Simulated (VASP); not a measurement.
# ZnAg (Pm-3m) in VASP: a series of runs

ZnAg is run at these levels: PBEsol+U, PBEsol; tasks: single point, relaxation of cell and atoms.

Everything below comes from runs of VASP 6.6.1. Logs are shortened: lines on timing, memory, paths and dates and some standing lists are left out, and cuts for length are marked.

**1. The cell of the first run**

Symmetry: Pm-3m, No. 221, cubic system. Conventional cell: a = 3.126 Å, b = 3.126 Å, c = 3.126 Å, α = 90.00°, β = 90.00°, γ = 90.00°. Zn (site symmetry m-3m) has 8 Ag at 2.71 Å and 6 Zn at 3.13 Å within 3.6 Å. Within 3.6 Å of Ag (site symmetry m-3m) lie 8 Zn at 2.71 Å and 6 Ag at 3.13 Å.

**2. Single point, PBEsol+U**

Input file INCAR:

```
SYSTEM = ZnAg
ALGO = Normal
EDIFF = 1E-7
ENCUT = 520
GGA = PS
ISIF = 2
ISMEAR = -1
LASPH = .True.
LCHARG = .True.
LDAU = .True.
LDAUJ = 0 0
LDAUL = -1 2
LDAUPRINT = 1
LDAUTYPE = 2
LDAUU = 0 3
LELF = .True.
LMAXMIX = 4
LREAL = .False.
LVHAR = .True.
LWAVE = .False.
NBANDS = 18
NELM = 150
PREC = Accurate
SIGMA = 0.05
```

Input file KPOINTS:

```
k-points
0
Gamma
  16 16 16
  0 0 0
```

Input file POSCAR:

```
ZnAg
1.0
    3.1257843182      0.0000000000      0.0000000000
    0.0000000000      3.1257843182      0.0000000000
    0.0000000000      0.0000000000      3.1257843182
Zn Ag
1 1
Direct
    0.5000000000      0.5000000000      0.5000000000
    0.0000000000      0.0000000000      0.0000000000
```

Potentials or basis: VASP PAW PBE potentials, release 64 (Zn, Ag).

Run with:

```bash
$ cat potpaw_PBE.64/Zn/POTCAR potpaw_PBE.64/Ag/POTCAR > POTCAR
$ mpirun -np 1 vasp_std > vasp.out
```

OUTCAR:

```text
SYSTEM = ZnAg
   EDIFF = 1E-7
   ENCUT = 520
   GGA = PS
   ISIF = 2
   ISMEAR = -1
   LASPH = .True.
   LREAL = .False.
   NELM = 150
   PREC = Accurate

 ion  position               nearest neighbor table
   1  0.500  0.500  0.500-   2 2.71   2 2.71   2 2.71   2 2.71   2 2.71   2 2.71   2 2.71   2 2.71

   2  0.000  0.000  0.000-   1 2.71   1 2.71   1 2.71   1 2.71   1 2.71   1 2.71   1 2.71   1 2.71

  LATTYP: Found a simple cubic cell.
 ALAT       =     3.1257843182

  Lattice vectors:

 A1 = (   3.1257843182,   0.0000000000,   0.0000000000)
 A2 = (   0.0000000000,   3.1257843182,   0.0000000000)
 A3 = (   0.0000000000,   0.0000000000,   3.1257843182)

Analysis of symmetry for initial positions (statically):
=====================================================================
 Subroutine PRICEL returns:
 Original cell was already a primitive cell.

 Routine SETGRP: Setting up the symmetry group for a
 simple cubic supercell.

 Subroutine GETGRP returns: Found 48 space group operations
 (whereof 48 operations were pure point group operations)
 out of a pool of 48 trial point group operations.

The static configuration has the point symmetry O_h .

Analysis of symmetry for dynamics (positions and initial velocities):
=====================================================================
 Subroutine PRICEL returns:
 Original cell was already a primitive cell.

 Routine SETGRP: Setting up the symmetry group for a
 simple cubic supercell.

 Subroutine GETGRP returns: Found 48 space group operations
 (whereof 48 operations were pure point group operations)
 out of a pool of 48 trial point group operations.

The dynamic configuration has the point symmetry O_h .

 Subroutine INISYM returns: Found 48 space group operations
 (whereof 48 operations are pure point group operations),
 and found     1 'primitive' translations

----------------------------------------------------------------------------------------

                                     Primitive cell

  volume of cell :      30.5406

  direct lattice vectors                    reciprocal lattice vectors
     3.125784318  0.000000000  0.000000000     0.319919706  0.000000000  0.000000000
     0.000000000  3.125784318  0.000000000     0.000000000  0.319919706  0.000000000
     0.000000000  0.000000000  3.125784318     0.000000000  0.000000000  0.319919706

  length of vectors
     3.125784318  3.125784318  3.125784318     0.319919706  0.319919706  0.319919706

  position of ions in fractional coordinates (direct lattice)
     0.500000000  0.500000000  0.500000000
     0.000000000  0.000000000  0.000000000

  ion indices of the primitive-cell ions
   primitive index   ion index
                 1           1
                 2           2

----------------------------------------------------------------------------------------

 KPOINTS: k-points

Automatic generation of k-mesh.
 Grid dimensions read from file:
 generate k-points for:   16   16   16

 Generating k-lattice:

  Cartesian coordinates                     Fractional coordinates (reciprocal lattice)
     0.019994982  0.000000000  0.000000000     0.062500000  0.000000000  0.000000000
     0.000000000  0.019994982  0.000000000     0.000000000  0.062500000  0.000000000
     0.000000000  0.000000000  0.019994982     0.000000000  0.000000000  0.062500000

  Length of vectors
     0.019994982  0.019994982  0.019994982

  Shift w.r.t. Gamma in fractional coordinates (k-lattice)
     0.000000000  0.000000000  0.000000000

 Subroutine IBZKPT returns following result:
 ===========================================

 Found    165 irreducible k-points:

 Following reciprocal coordinates:
            Coordinates               Weight
  0.000000  0.000000  0.000000      1.000000
  0.062500  0.000000  0.000000      6.000000
  0.125000  0.000000  0.000000      6.000000
  0.187500  0.000000  0.000000      6.000000
  0.250000  0.000000  0.000000      6.000000
  0.312500  0.000000  0.000000      6.000000
[... 16 lines left out ...]
  0.437500  0.125000  0.000000     24.000000
  0.500000  0.125000  0.000000     12.000000
 [... further k-points ...]
   k-points           NKPTS =    165   k-points in BZ     NKDIM =    165   number of bands    NBANDS=     18
   number of dos      NEDOS =    301   number of ions     NIONS =      2
   total plane-waves  NPLWV =  13824
   dimension x,y,z NGX =    24 NGY =   24 NGZ =   24
   dimension x,y,z NGXF=    48 NGYF=   48 NGZF=   48
   ions per type =               1   1
   NGX,Y,Z   is equivalent  to a cutoff of  12.76, 12.76, 12.76 a.u.
   NGXF,Y,Z  is equivalent  to a cutoff of  25.53, 25.53, 25.53 a.u.
 SYSTEM =  ZnAg
   PREC   = accura    normal or accurate (medium, high low for compatibility)
   ISTART =      0    job   : 0-new  1-cont  2-samecut
   ICHARG =      2    charge: 1-file 2-atom 10-const
   ISPIN  =      1    spin polarized calculation?
   LNONCOLLINEAR =      F non collinear calculations
   LSORBIT =      F    spin-orbit coupling
   LASPH  =      T    aspherical Exc in radial PAW
   ENCUT  =  520.0 eV  38.22 Ry    6.18 a.u.   5.81  5.81  5.81*2*pi/ulx,y,z
   NELM   =    150;   NELMIN=  2; NELMDL= -5     # of ELM steps
   EDIFF  = 0.1E-06   stopping-criterion for ELM
   LREAL  =      F    real-space projection
   EDIFFG = 0.1E-05   stopping-criterion for IOM
   NSW    =      0    number of steps for IOM
   IBRION =     -1    ionic relax: 0-MD 1-quasi-New 2-CG
   NFREE  =      0    steps in history (QN), initial steepest desc. (CG)
   ISIF   =      2    stress and relaxation
   ISYM   =      2    0-nonsym 1-usesym 2-fastsym
   POTIM  = 0.5000    time-step for ionic-motion
   TEBEG  =    0.0;   TEEND  =   0.0 temperature during run
   PSTRESS=    0.0 pullay stress
   NELECT =      23.0000    total number of electrons
   NUPDOWN=      -1.0000    fix difference up-down
   EMIN   =  10.00;   EMAX   =-10.00  energy-range for DOS
   EFERMI =   0.00;   METHOD = LEGACY
   ISMEAR =    -1;   SIGMA  =   0.05  broadening in eV -4-tet -1-fermi 0-gaus
   EFERMI_NEDOS =   21; number of points for ismear=-14 and -15
   IALGO  =     38    algorithm
   IMIX   =      4    mixing-type and parameters
     AMIX     =   0.40;   BMIX     =  1.00
     AMIX_MAG =   1.60;   BMIX_MAG =  1.00
  volume/ion in A,a.u.               =      15.27       103.05
  Fermi-wavevector in a.u.,A,eV,Ry     =   1.489447  2.814647 30.183883  2.218453
  Thomas-Fermi vector in A             =   2.602354
   LORBIT       =      0    0 simple, 1 ext, 2 COOP (PROOUT), +10 PAW based schemes
 LDA+U is selected, type is set to LDAUTYPE =  2
   angular momentum for each species LDAUL =    -1    2
   U (eV)           for each species LDAUU =   0.0  3.0
   J (eV)           for each species LDAUJ =   0.0  0.0
   GGA     = PS    functional components
   LHFCALC =     F    Hartree Fock is set to
   AEXX    =    0.0000 exact exchange contribution
   IVDW    =     0    specifies the selected vdW correction
   LEPSILON=     F    determine dielectric tensor
   LRPA    =     F    only Hartree local field effects (RPA)
 non-spin polarized calculation
  energy-cutoff  :      520.00
  volume of cell :       30.54
 maximum number of plane-waves:       844
 NGX is ok and might be reduce to    24
   NGX = 11   NGY = 11   NGZ = 11

atom =   2  type =  2  l = 2

 onsite density matrix

spin component  1

  0.9227 -0.0000 -0.0000  0.0000  0.0000
 -0.0000  0.9227  0.0000 -0.0000  0.0000
 -0.0000  0.0000  0.9377  0.0000  0.0000
  0.0000 -0.0000  0.0000  0.9227 -0.0000
  0.0000  0.0000  0.0000 -0.0000  0.9377

spin component  2

  0.9227 -0.0000 -0.0000  0.0000  0.0000
 -0.0000  0.9227  0.0000 -0.0000  0.0000
 -0.0000  0.0000  0.9377  0.0000  0.0000
  0.0000 -0.0000  0.0000  0.9227 -0.0000
  0.0000  0.0000  0.0000 -0.0000  0.9377

 occupancies and eigenvectors

  o =  0.9227  v =  0.0000 -0.2550  0.0000  0.9670 -0.0000  0.0000  0.0000  0.0000  0.0000  0.0000      0.0000  0.0000  0.0000  0.0000  0.0000  0.0000  0.0000  0.0000  0.0000  0.0000
  o =  0.9227  v =  0.0000  0.0000  0.0000  0.0000  0.0000  0.0000 -0.2550  0.0000  0.9670 -0.0000      0.0000  0.0000  0.0000  0.0000  0.0000  0.0000  0.0000  0.0000  0.0000  0.0000
  o =  0.9227  v =  0.0000  0.9670 -0.0000  0.2550 -0.0000  0.0000  0.0000  0.0000  0.0000  0.0000      0.0000  0.0000  0.0000  0.0000  0.0000  0.0000  0.0000  0.0000  0.0000  0.0000
  o =  0.9227  v =  0.0000  0.0000  0.0000  0.0000  0.0000  0.0000  0.9670 -0.0000  0.2550 -0.0000      0.0000  0.0000  0.0000  0.0000  0.0000  0.0000  0.0000  0.0000  0.0000  0.0000
  o =  0.9227  v =  0.0000  0.0000  0.0000  0.0000  0.0000  1.0000  0.0000  0.0000  0.0000  0.0000      0.0000  0.0000  0.0000  0.0000  0.0000  0.0000  0.0000  0.0000  0.0000  0.0000
  o =  0.9227  v =  1.0000  0.0000  0.0000  0.0000  0.0000  0.0000  0.0000  0.0000  0.0000  0.0000      0.0000  0.0000  0.0000  0.0000  0.0000  0.0000  0.0000  0.0000  0.0000  0.0000
  o =  0.9377  v =  0.0000 -0.0000  0.3286 -0.0000 -0.9445  0.0000  0.0000  0.0000  0.0000  0.0000      0.0000  0.0000  0.0000  0.0000  0.0000  0.0000  0.0000  0.0000  0.0000  0.0000
  o =  0.9377  v =  0.0000  0.0000  0.0000  0.0000  0.0000  0.0000 -0.0000  0.3286 -0.0000 -0.9445      0.0000  0.0000  0.0000  0.0000  0.0000  0.0000  0.0000  0.0000  0.0000  0.0000
  o =  0.9377  v =  0.0000  0.0000  0.0000  0.0000  0.0000  0.0000  0.0000  0.9445 -0.0000  0.3286      0.0000  0.0000  0.0000  0.0000  0.0000  0.0000  0.0000  0.0000  0.0000  0.0000
  o =  0.9377  v =  0.0000  0.0000  0.9445 -0.0000  0.3286  0.0000  0.0000  0.0000  0.0000  0.0000      0.0000  0.0000  0.0000  0.0000  0.0000  0.0000  0.0000  0.0000  0.0000  0.0000

 number of electron      22.9999981 magnetization

 Free energy of the ion-electron system (eV)
  ---------------------------------------------------
  ext. energy  EPLUGINS =         0.00000000
  ---------------------------------------------------
  free energy    TOTEN  =        -3.93300224 eV

  energy without entropy =       -3.92776324  energy(sigma->0) =       -3.93038274

 E-fermi :   6.3179     XC(G=0): -12.3783

 val. band max:        6.3173041886   @ k =   0.3750   0.3125   0.1250
 cond. band min:       6.3450709388   @ k =   0.3750   0.2500   0.1875
 fundamental gap:      0.0277667502
 Fermi energy:         6.3178706859

 k-point     1 :       0.0000    0.0000    0.0000
  band No.  band energies     occupation
      1      -3.2150      2.00000
      2      -1.8136      2.00000
      3      -1.8136      2.00000
      4      -1.0491      2.00000
      5      -1.0491      2.00000
      6      -1.0491      2.00000
[... 10 lines left out ...]
     17      17.4059      0.00000
     18      25.9119      0.00000
[... 463 lines left out ...]
 k-point    24 :       0.5000    0.1250    0.0000
  band No.  band energies     occupation
      1      -1.3564      2.00000
      2      -1.2283      2.00000
      3      -1.1552      2.00000
      4      -1.0661      2.00000
      5      -0.9575      2.00000
      6      -0.2733      2.00000
[... 10 lines left out ...]
     17      18.5182      0.00000
     18      20.8253      0.00000

 [... further k-points ...]
[... 5 lines left out ...]
  --------------------------------------------------------------------------------------
  -------------------------------------------------------------------------------------
  Total       -0.2482625     -0.2482625     -0.2482625     -0.0000000     -0.0000000      0.0000000
  in kB      -13.0240067    -13.0240067    -13.0240067     -0.0000000     -0.0000000      0.0000000
  external PRESSURE =     -13.0240067 kB  Pullay stress =       0.0000000 kB

 VOLUME and BASIS-vectors are now :
 -----------------------------------------------------------------------------
  energy-cutoff  :      520.00
  volume of cell :       30.54
      direct lattice vectors                 reciprocal lattice vectors
     3.125784318  0.000000000  0.000000000     0.319919706  0.000000000  0.000000000
     0.000000000  3.125784318  0.000000000     0.000000000  0.319919706  0.000000000
     0.000000000  0.000000000  3.125784318     0.000000000  0.000000000  0.319919706

 POSITION                                       TOTAL-FORCE (eV/Angst)
 -----------------------------------------------------------------------------------
      1.56289      1.56289      1.56289         0.000000      0.000000      0.000000
      0.00000      0.00000      0.00000         0.000000      0.000000      0.000000
 -----------------------------------------------------------------------------------
    total drift:                                0.000000      0.000000     -0.000000

  FREE ENERGIE OF THE ION-ELECTRON SYSTEM (eV)
  ---------------------------------------------------
  free  energy   TOTEN  =        -3.9330022411 eV

  energy  without entropy=       -3.9277632429  energy(sigma->0) =       -3.93038274
```

Wall time 19 s (1 thread of Intel Xeon 6975P-C (Granite Rapids), shared host); peak memory 0.21 GiB.

What came out:

```yaml
Free_energy: -3.9330 eV
Pressure: -1.3 GPa
Band_gap_on_the_k_mesh: zero (an odd number of electrons rules out a gap without spin polarisation)
```

Eigenvalues of the final occupation matrices:
```
    site  spin  trace               eigenvalues
site 2 d     1   4.64  0.92 0.92 0.92 0.94 0.94
site 2 d     2   4.64  0.92 0.92 0.92 0.94 0.94
```

Caveat: the PAW data sets were made with another functional, which shifts forces and pressure a little; U without spin polarisation on a metal has little footing; the U is typed as a test and isn't derived for this compound.

**3. Relaxation of cell and atoms, PBEsol**

This run uses another cell than the first one, of 15.72 Å³/atom.

Input file INCAR:

```
SYSTEM = ZnAg
  PREC = Accurate
  ENCUT = 600
  EDIFF = 1E-6
  ISMEAR = -1
  SIGMA = 0.05
  LREAL = .False.
  LASPH = .True.
  NELM = 80
  ALGO = Normal
  ISIF = 3
  LWAVE = .False.
  LCHARG = .False.
  GGA = PS
  IBRION = 2
  NSW = 100
  EDIFFG = -0.002
```

Input file KPOINTS:

```
Automatic mesh
0
Gamma
  16 16 16
  0 0 0
```

Input file POSCAR:

```
ZnAg
1.0
    3.1560000000      0.0000000000      0.0000000000
    0.0000000000      3.1560000000      0.0000000000
    0.0000000000      0.0000000000      3.1560000000
Zn Ag
1 1
Direct
    0.5000000000      0.5000000000      0.5000000000
    0.0000000000      0.0000000000      0.0000000000
```

Potentials or basis: VASP PAW PBE potentials, release 64 (Zn, Ag).

Run with:

```bash
$ cat potpaw_PBE.64/Zn/POTCAR potpaw_PBE.64/Ag/POTCAR > POTCAR
$ mpirun -np 1 vasp_std > vasp.out
```

Wall time 83 s (1 thread of Intel Xeon 6975P-C (Granite Rapids), shared host); peak memory 0.25 GiB.

The run converged. Its results:

```yaml
Free_energy: -5.0215 eV
Relaxed_volume: 15.17 Å³/atom
Relaxed_cell: a = 3.119 Å, b = 3.119 Å, c = 3.119 Å, α = 90.00°, β = 90.00°, γ = 90.00°
Space_group_after_relaxing_to_0.1_Å: Pm-3m (No. 221)
Energy_gained_by_relaxing: 6.8 meV/atom
Ionic_steps: 4
Pressure_after_relaxing: 0.0 GPa
Band_gap_on_the_k_mesh: zero (an odd number of electrons rules out a gap without spin polarisation)
```

The path:
| step | energy change (eV) | largest force (eV/Å) | pressure (GPa) | volume (Å³) |
| --- | --- | --- | --- | --- |
| 1 | 0.0000 | 0.0000 | -3.67 | 31.43 |
| 2 | -0.0107 | 0.0000 | 1.97 | 29.83 |
| 3 | -0.0136 | 0.0000 | 0.06 | 30.31 |
| 4 | -0.0136 | 0.0000 | 0.00 | 30.33 |

Final structure:
```
Zn Ag
1.0
     3.11865    0.00000    0.00000
     0.00000    3.11865    0.00000
     0.00000    0.00000    3.11865
Zn Ag
1 1
Direct
  0.50000 0.50000 0.50000
  0.00000 0.00000 0.00000
```

Levels at points of the mesh, in eV from the Fermi level:
| k point | band 8 | band 9 | band 10 | band 11 | band 12 | band 13 | band 14 | band 15 |
| --- | --- | --- | --- | --- | --- | --- | --- | --- |
| (0.00, 0.00, 0.00) | -5.55 | -4.36 | -4.36 | -4.36 | 5.41 | 5.41 | 5.41 | 10.77 |
| (0.50, 0.00, 0.00) | -5.27 | -5.24 | -5.24 | -4.52 | -2.63 | 10.79 | 10.79 | 11.05 |
| (0.50, 0.50, 0.00) | -4.55 | -4.55 | -3.99 | -1.74 | -1.74 | 1.60 | 2.35 | 11.02 |
| (0.50, 0.50, 0.50) | -6.39 | -3.95 | -3.95 | 1.82 | 4.15 | 4.15 | 4.15 | 4.87 |

Caveat: the PAW data sets were made with another functional, which shifts forces and pressure a little.

(Continued in part 2 of 2.)

The gap in the log of VASP goes by the Fermi energy; the results here count the filled bands.